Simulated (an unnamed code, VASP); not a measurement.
# SnS2 (Berndtite-2T): VASP beside the unnamed code, part 2 of 2

Wanted: the spread between two codes on one cell, functional and k mesh. The cell is taken from a series of runs on this material, whose earlier steps may have relaxed, scaled, displaced or heated it; both programs get it as it stands.

VASP 6.6.1 and the unnamed code.

So far: The structure; the unnamed code: zone-centre phonons, PBE.

## 3. VASP: zone-centre phonons, PBE

Level of this step: PBE; plane waves and PAW (Sn_d, S) (VASP).

The same cell, functional and mesh now go to VASP, with its own data sets.

Lines of VASP's logs that name or quote its potential files are left out.

INCAR

```
SYSTEM = SnS2
PREC = Accurate
ENCUT = 500
EDIFF = 1E-08
NELM = 120
ISMEAR = 0
SIGMA = 0.01
LREAL = .FALSE.
ALGO = Normal
GGA = PE
NBANDS = 19
LORBIT = 11
LWAVE = .FALSE.
LCHARG = .FALSE.
ISIF = 2
IBRION = 8
LASPH = .TRUE.
GGA_COMPAT = .FALSE.
EFERMI = MIDGAP
KPAR = 2
```

POSCAR

```
SnS2
1.0
    3.7026590711      0.0000000000      0.0000000000
   -1.8513295356      3.2065968171      0.0000000000
    0.0000000000      0.0000000000      6.9451351383
Sn S
1 2
Direct
    0.0000000000      0.0000000000      0.0000000000
    0.3333333333      0.6666666667      0.2128211008
    0.6666666667      0.3333333333      0.7871788992
```

KPOINTS

```
Automatic mesh
0
Gamma
9 9 4
0 0 0
```

PAW data sets: Sn_d and S (PBE family, release 64).

Run with:

```bash
> mpirun -np 2 vasp_std
```

Numbers of over 12 decimals in the logs are rounded to 6 here.

The program printed:

```text
[banner, memory and clock lines left out]
running    2 mpi-ranks, on    1 nodes
 distrk:  each k-point on    1 cores,    2 groups
 distr:  one band on    1 cores,    1 groups

 POSCAR found type information on POSCAR SnS
 POSCAR found :  2 types and       3 ions
 LDA part: xc-table for (Slater+PW92), standard interpolation
 POSCAR, INCAR and KPOINTS ok, starting setup
 FFT: planning ... GRIDC
 FFT: planning ... GRID_SOFT
 FFT: planning ... GRID
 WAVECAR not read
 entering main loop
       N       E                     dE             d eps       ncg     rms          rms(c)
DAV:   1     0.211045054285E+03    0.21105E+03   -0.12064E+04  1666   0.150E+03
DAV:   2     0.124179667745E+02   -0.19863E+03   -0.19210E+03  1767   0.379E+02
DAV:   3    -0.127512837494E+02   -0.25169E+02   -0.24874E+02  2046   0.123E+02
DAV:   4    -0.137156467634E+02   -0.96436E+00   -0.96257E+00  2091   0.255E+01
DAV:   5    -0.137414642094E+02   -0.25817E-01   -0.25815E-01  2344   0.418E+00    0.812E+00
DAV:   6    -0.132454027885E+02    0.49606E+00   -0.10816E+00  2505   0.111E+01    0.592E+00
DAV:   7    -0.132235643611E+02    0.21838E-01   -0.29444E-01  2018   0.345E+00    0.193E+00
DAV:   8    -0.132226260642E+02    0.93830E-03   -0.29071E-02  2243   0.168E+00    0.604E-01
DAV:   9    -0.132230649107E+02   -0.43885E-03   -0.28190E-03  1912   0.422E-01    0.156E-01
DAV:  10    -0.132230659108E+02   -0.10001E-05   -0.36402E-04  2272   0.134E-01    0.772E-02
DAV:  11    -0.132231223273E+02   -0.56417E-04   -0.85524E-05  1796   0.575E-02    0.249E-02
DAV:  12    -0.132231215707E+02    0.75662E-06   -0.40774E-06  2295   0.150E-02    0.170E-02
DAV:  13    -0.132231237027E+02   -0.21320E-05   -0.42803E-06  1777   0.142E-02    0.582E-03
DAV:  14    -0.132231236851E+02    0.17574E-07   -0.21562E-07  2086   0.290E-03    0.158E-03
DAV:  15    -0.132231236827E+02    0.24115E-08   -0.43368E-08  1957   0.135E-03
   1 F= -.13223124E+02 E0= -.13223124E+02  d E =0.000000E+00
 Linear response reoptimize wavefunctions to high precision
DAV:   1    -0.132231236821E+02    0.57798E-09   -0.14599E-08  1813   0.669E-04
DAV:   2    -0.132231236821E+02    0.14552E-10   -0.25501E-10  1293   0.115E-04
 Linear response DOF=           4
 Linear response progress:
  Degree of freedom:   1/  4
       N       E                     dE             d eps       ncg     rms          rms(c)
RMM:   1    -0.208102787244E+00   -0.20810E+00    0.90671E-01  4304   0.139E+01
RMM:   2    -0.213357274308E+00   -0.52545E-02   -0.15078E-02  6519   0.963E-01    0.100E-01
RMM:   3    -0.213149716797E+00    0.20756E-03   -0.12417E-03  7143   0.248E-01    0.571E-02
RMM:   4    -0.212734706180E+00    0.41501E-03   -0.11870E-04  7191   0.831E-02    0.211E-02
RMM:   5    -0.212615255297E+00    0.11945E-03   -0.16654E-05  7321   0.301E-02    0.694E-03
RMM:   6    -0.212614888922E+00    0.36637E-06   -0.19794E-06  7663   0.109E-02    0.189E-03
RMM:   7    -0.212622279582E+00   -0.73907E-05   -0.28634E-07  7820   0.378E-03    0.685E-04
RMM:   8    -0.212627312414E+00   -0.50328E-05   -0.12649E-07  7584   0.157E-03    0.200E-04
RMM:   9    -0.212626831579E+00    0.48084E-06    0.11731E-07  7990   0.611E-04    0.469E-05
RMM:  10    -0.212627123438E+00   -0.29186E-06    0.63283E-08  7675   0.297E-04    0.175E-05
RMM:  11    -0.212626906370E+00    0.21707E-06    0.75058E-09  8208   0.150E-04    0.155E-05
RMM:  12    -0.212626817686E+00    0.88684E-07    0.14869E-08  7566   0.884E-05    0.547E-06
RMM:  13    -0.212626828856E+00   -0.11170E-07    0.10700E-08  8246   0.585E-05    0.429E-06
RMM:  14    -0.212626832722E+00   -0.38659E-08    0.44650E-09  7507   0.424E-05    0.621E-06
 first order change of Fermi-energy   0.22750E-04
 force on displaced ion       1 direction 1 :  -5.678   0.000   0.000
 Linear response progress:
  Degree of freedom:   2/  4
       N       E                     dE             d eps       ncg     rms          rms(c)
RMM:   1    -0.226352269023E+00   -0.22635E+00    0.10023E+00  2020   0.147E+01
RMM:   2    -0.230249787653E+00   -0.38975E-02   -0.16805E-02  2967   0.955E-01    0.195E-01
RMM:   3    -0.229050813803E+00    0.11990E-02   -0.14828E-03  3239   0.282E-01    0.106E-01
RMM:   4    -0.228139603150E+00    0.91121E-03   -0.27987E-04  3238   0.113E-01    0.448E-02
RMM:   5    -0.227637033899E+00    0.50257E-03   -0.18456E-04  3243   0.695E-02    0.157E-02
RMM:   6    -0.227590326315E+00    0.46708E-04   -0.26287E-05  3458   0.250E-02    0.912E-03
RMM:   7    -0.227676579019E+00   -0.86253E-04   -0.99758E-06  3101   0.119E-02    0.178E-03
RMM:   8    -0.227658158115E+00    0.18421E-04   -0.94605E-06  3188   0.500E-03    0.708E-04
RMM:   9    -0.227663561284E+00   -0.54032E-05   -0.36912E-06  3214   0.230E-03    0.277E-04
RMM:  10    -0.227664448428E+00   -0.88714E-06   -0.23278E-06  3582   0.851E-04    0.961E-05
RMM:  11    -0.227665249897E+00   -0.80147E-06   -0.72515E-07  3360   0.367E-04    0.463E-05
RMM:  12    -0.227665251287E+00   -0.13896E-08   -0.43170E-07  3480   0.161E-04    0.151E-05
RMM:  13    -0.227665223349E+00    0.27938E-07   -0.27942E-07  3557   0.826E-05    0.731E-06
RMM:  14    -0.227665205121E+00    0.18227E-07   -0.20497E-07  3527   0.483E-05    0.376E-06
RMM:  15    -0.227665244971E+00   -0.39849E-07   -0.12164E-08  3579   0.359E-05    0.103E-06
RMM:  16    -0.227665233954E+00    0.11016E-07    0.24050E-07  3347   0.303E-05    0.543E-07
RMM:  17    -0.227665239122E+00   -0.51676E-08    0.12671E-07  2805   0.281E-05    0.302E-07
RMM:  18    -0.227665237293E+00    0.18290E-08    0.21532E-07  2520   0.273E-05    0.108E-07
RMM:  19    -0.227665236694E+00    0.59914E-09    0.17295E-07  2439   0.269E-05    0.753E-08
 first order change of Fermi-energy   0.13245E-04
 force on displaced ion       1 direction 3 :   0.000  -0.000 -17.189
 Linear response progress:
  Degree of freedom:   3/  4
       N       E                     dE             d eps       ncg     rms          rms(c)
RMM:   1    -0.103274458623E+00   -0.10327E+00    0.18360E-02 14334   0.185E+00
RMM:   2    -0.102770438941E+00    0.50402E-03   -0.27756E-03 10888   0.354E-01    0.124E-01
RMM:   3    -0.103207145321E+00   -0.43671E-03   -0.29438E-04 11914   0.112E-01    0.574E-02
RMM:   4    -0.103659027556E+00   -0.45188E-03   -0.89916E-05 12229   0.577E-02    0.135E-02
RMM:   5    -0.103706092532E+00   -0.47065E-04   -0.66509E-06 12476   0.170E-02    0.684E-03
RMM:   6    -0.103694207606E+00    0.11885E-04   -0.62368E-07 12777   0.515E-03    0.393E-03
RMM:   7    -0.103705877125E+00   -0.11670E-04   -0.12571E-07 12286   0.217E-03    0.327E-04
RMM:   8    -0.103703801382E+00    0.20757E-05    0.89727E-07 13496   0.666E-04    0.216E-04
RMM:   9    -0.103703077303E+00    0.72408E-06   -0.50373E-07 12689   0.248E-04    0.356E-05
RMM:  10    -0.103703574529E+00   -0.49723E-06   -0.48092E-07 13610   0.106E-04    0.270E-05
RMM:  11    -0.103703584048E+00   -0.95185E-08    0.51602E-07 13505   0.540E-05    0.662E-06
RMM:  12    -0.103703578643E+00    0.54049E-08    0.13210E-07 13645   0.370E-05    0.213E-06
RMM:  13    -0.103703579741E+00   -0.10987E-08    0.45027E-08 11974   0.326E-05    0.305E-07
 first order change of Fermi-energy  -0.41614E-04
 force on displaced ion       2 direction 1 :  -3.467  -0.001  -0.000
 Linear response progress:
  Degree of freedom:   4/  4
       N       E                     dE             d eps       ncg     rms          rms(c)
RMM:   1    -0.128614247844E+00   -0.12861E+00    0.56710E-03  3745   0.194E+00
RMM:   2    -0.125793393327E+00    0.28209E-02   -0.27096E-03  3015   0.316E-01    0.178E-01
RMM:   3    -0.125689025175E+00    0.10437E-03   -0.33794E-04  3156   0.101E-01    0.726E-02
RMM:   4    -0.125737861325E+00   -0.48836E-04   -0.76263E-05  3311   0.503E-02    0.325E-02
RMM:   5    -0.125792944232E+00   -0.55083E-04   -0.29244E-05  3177   0.274E-02    0.102E-02
RMM:   6    -0.125785661903E+00    0.72823E-05   -0.22264E-06  3324   0.899E-03    0.337E-03
RMM:   7    -0.125784055746E+00    0.16062E-05    0.17598E-08  3046   0.259E-03    0.100E-03
RMM:   8    -0.125787591109E+00   -0.35354E-05   -0.16327E-07  3208   0.117E-03    0.264E-04
RMM:   9    -0.125787928036E+00   -0.33693E-06   -0.44882E-08  3206   0.452E-04    0.114E-04
RMM:  10    -0.125787502090E+00    0.42595E-06   -0.73105E-08  3193   0.222E-04    0.247E-05
RMM:  11    -0.125787563981E+00   -0.61890E-07   -0.51286E-07  3429   0.109E-04    0.175E-05
RMM:  12    -0.125787634141E+00   -0.70160E-07   -0.77138E-08  3339   0.689E-05    0.350E-06
RMM:  13    -0.125787628477E+00    0.56638E-08   -0.98609E-08  3541   0.505E-05    0.107E-06
 first order change of Fermi-energy  -0.79906E-01
 force on displaced ion       2 direction 3 :  -0.000   0.000  -9.426
 Linear response finished
```

Hardware: 2 MPI ranks of Intel Xeon Platinum 8559C (Emerald Rapids), shared host.

From OUTCAR (step 3):

```text
ion  position               nearest neighbor table
   1  0.000  0.000  0.000-   2 2.60   3 2.60   3 2.60   2 2.60   3 2.60   2 2.60
   2  0.333  0.667  0.213-   1 2.60   1 2.60   1 2.60
   3  0.667  0.333  0.787-   1 2.60   1 2.60   1 2.60

  LATTYP: Found a hexagonal cell.
 ALAT       =     3.7026590711
 C/A-ratio  =     1.8757155344

 Subroutine GETGRP returns: Found 12 space group operations
 (whereof 12 operations were pure point group operations)

The static configuration has the point symmetry D_3d.

 Found     43 irreducible k-points:

   k-points           NKPTS =     43   k-points in BZ     NKDIM =     43   number of bands    NBANDS=     19

   dimension x,y,z NGX =    28 NGY =   28 NGZ =   54
   dimension x,y,z NGXF=    56 NGYF=   56 NGZF=  108

   ENCUT  =  500.0 eV  36.75 Ry    6.06 a.u.   6.75  6.75 12.66*2*pi/ulx,y,z

   NELECT =      26.0000    total number of electrons

 k-points in reciprocal lattice and weights: Automatic mesh
   0.00000000  0.00000000  0.00000000       0.003
   0.11111111 -0.00000000  0.00000000       0.019
   0.22222222  0.00000000  0.00000000       0.019
   0.33333333  0.00000000  0.00000000       0.019
   0.44444444  0.00000000  0.00000000       0.019
   0.11111111  0.11111111  0.00000000       0.019
   0.22222222  0.11111111  0.00000000       0.037
   0.33333333  0.11111111  0.00000000       0.037
   0.44444444  0.11111111  0.00000000       0.019
[...]
0.33333333  0.22222222  0.50000000       0.037
   0.33333333  0.33333333  0.50000000       0.006

 average (electrostatic) potential at core
       1-103.8254       2 -87.7350       3 -87.7350

  Total       -0.0588338     -0.0588338     -0.0381803      0.0000000      0.0000000     -0.0000000
  in kB       -1.1431384     -1.1431384     -0.7418406      0.0000000      0.0000000     -0.0000000
  external PRESSURE =      -1.0093725 kB  Pullay stress =       0.0000000 kB

  energy-cutoff  :      500.00
  volume of cell :       82.46
      direct lattice vectors                 reciprocal lattice vectors
     3.702659071  0.000000000  0.000000000     0.270076175  0.155928552  0.000000000
    -1.851329536  3.206596817  0.000000000     0.000000000  0.311857105  0.000000000
     0.000000000  0.000000000  6.945135138     0.000000000  0.000000000  0.143985679

 POSITION                                       TOTAL-FORCE (eV/Angst)
 -----------------------------------------------------------------------------------
      0.00000      0.00000      0.00000        -0.000000      0.000000     -0.000000
     -0.00000      2.13773      1.47807        -0.000000     -0.000000     -0.005984
      1.85133      1.06887      5.46706         0.000000      0.000000      0.005984
 -----------------------------------------------------------------------------------
    total drift:                               -0.000000     -0.000000      0.000000

 Eigenvectors and eigenvalues of the dynamical matrix
 ----------------------------------------------------

   1 f  =   10.046192 THz    63.122087 2PiTHz  335.104900 cm-1    41.547694 meV
             X         Y         Z           dx          dy          dz
      0.000000  0.000000  0.000000    -0.000000    0.000000   -0.592146
     -0.000000  2.137731  1.478071    -0.000000    0.000000    0.569808
      1.851330  1.068866  5.467064     0.000000   -0.000000    0.569808

   2 f  =    8.840255 THz    55.544961 2PiTHz  294.879171 cm-1    36.560341 meV
             X         Y         Z           dx          dy          dz
      0.000000  0.000000  0.000000    -0.000000    0.000000   -0.000000
     -0.000000  2.137731  1.478071    -0.000000    0.000000    0.707107
      1.851330  1.068866  5.467064     0.000000   -0.000000   -0.707107

   3 f  =    5.767572 THz    36.238725 2PiTHz  192.385501 cm-1    23.852751 meV
             X         Y         Z           dx          dy          dz
      0.000000  0.000000  0.000000    -0.505480    0.309672   -0.000000
     -0.000000  2.137731  1.478071     0.485591   -0.297487   -0.000000
      1.851330  1.068866  5.467064     0.485591   -0.297487   -0.000000

   4 f  =    5.767572 THz    36.238725 2PiTHz  192.385501 cm-1    23.852751 meV
             X         Y         Z           dx          dy          dz
      0.000000  0.000000  0.000000     0.309672    0.505480   -0.000000
     -0.000000  2.137731  1.478071    -0.297487   -0.485591   -0.000000
      1.851330  1.068866  5.467064    -0.297487   -0.485591   -0.000000

   5 f  =    5.592007 THz    35.135615 2PiTHz  186.529269 cm-1    23.126671 meV
             X         Y         Z           dx          dy          dz
      0.000000  0.000000  0.000000     0.000000   -0.000000    0.000000
     -0.000000  2.137731  1.478071     0.602954   -0.369386    0.000000
      1.851330  1.068866  5.467064    -0.602954    0.369386    0.000000

   6 f  =    5.592007 THz    35.135615 2PiTHz  186.529269 cm-1    23.126671 meV
             X         Y         Z           dx          dy          dz
      0.000000  0.000000  0.000000     0.000000    0.000000   -0.000000
     -0.000000  2.137731  1.478071     0.369386    0.602954   -0.000000
      1.851330  1.068866  5.467064    -0.369386   -0.602954   -0.000000

   7 f/i=    0.001202 THz     0.007549 2PiTHz    0.040079 cm-1     0.004969 meV
             X         Y         Z           dx          dy          dz
      0.000000  0.000000  0.000000     0.000000    0.000000    0.805831
     -0.000000  2.137731  1.478071     0.000000    0.000000    0.418710
      1.851330  1.068866  5.467064     0.000000    0.000000    0.418710

   8 f/i=    0.003962 THz     0.024895 2PiTHz    0.132166 cm-1     0.016386 meV
             X         Y         Z           dx          dy          dz
      0.000000  0.000000  0.000000    -0.796675    0.117906    0.000000
     -0.000000  2.137731  1.478071    -0.414653    0.061368    0.000000
      1.851330  1.068866  5.467064    -0.414653    0.061368    0.000000

   9 f/i=    0.003962 THz     0.024895 2PiTHz    0.132166 cm-1     0.016386 meV
             X         Y         Z           dx          dy          dz
      0.000000  0.000000  0.000000    -0.117906   -0.796675    0.000000
     -0.000000  2.137731  1.478071    -0.061368   -0.414653    0.000000
      1.851330  1.068866  5.467064    -0.061368   -0.414653    0.000000

 ELASTIC MODULI CONTR FROM IONIC RELAXATION (kBar)
 Direction    XX          YY          ZZ          XY          YZ          ZX
 --------------------------------------------------------------------------------
 XX        -159.4553   -159.3191   -368.8017      0.0000      4.1753     -0.0000
 YY        -159.3191   -159.4553   -368.8017      0.0000     -4.1753      0.0000
 ZZ        -368.8017   -368.8017   -853.3602      0.0000     -0.0000     -0.0000
 XY           0.0000      0.0000      0.0000     -0.0681      0.0000      5.1825
 YZ           4.1753     -4.1753     -0.0000      0.0000   -255.9731      0.0000
 ZX          -0.0000      0.0000     -0.0000      5.1825      0.0000   -394.3760
 --------------------------------------------------------------------------------
```

## 4. Comparison

Known differences besides the potentials themselves: fixed occupations in the unnamed code, narrow Gaussian smearing in VASP; VASP's run holds the zone centre alone; the cutoff is 420 eV in the unnamed code and 500 eV in VASP. Total energies have different zeros and are not compared.

Both answers:

```tsv
quantity	unnamed code	VASP	difference
optical mode 1 to 2 (cm⁻¹)	187.8	186.5	+0.71 %
optical mode 3 to 4 (cm⁻¹)	193.5	192.4	+0.58 %
optical mode 5 (cm⁻¹)	294.9	294.9	+0.01 %
optical mode 6 (cm⁻¹)	334.3	335.1	-0.24 %
```

Modes are paired by rising frequency, not by their patterns, so a pair may set unlike modes beside each other; they are those without the splitting of longitudinal modes.

## 5. Summary of results

```yaml
r_m_s_difference_of_the_optical_zone_centre_modes_each_program_s_sorted_by_frequency_zone_centre_phonons_pbe: 1.1 cm⁻¹
difference_in_optical_mode_1_to_2_zone_centre_phonons_pbe: +0.7 %
```

**Reading.** The r.m.s. difference of the optical zone-centre modes, each program's sorted by frequency is 1.1 cm⁻¹ (zone-centre phonons, PBE). Among the rows given in per cent, the largest difference of the zone-centre phonons, PBE pair is in optical mode 1 to 2, +0.7 %. How closely two codes agree says nothing of how well the functional describes the real material.

[Lines on the potential files, build, host, timing and source positions are cut from VASP's logs without a mark.]

[Logs are printed without paths, hosts, clocks, repeated set-up lines and the standing remarks that a program may print on its own settings, such as how far it seeks lower states.]

[Hosts, paths, dates, database ids (printed as entryN), source tags and the programs' standing remarks are cut or masked in the printed files.]

[VASP runs that did not converge can be left out without a line of their own.]
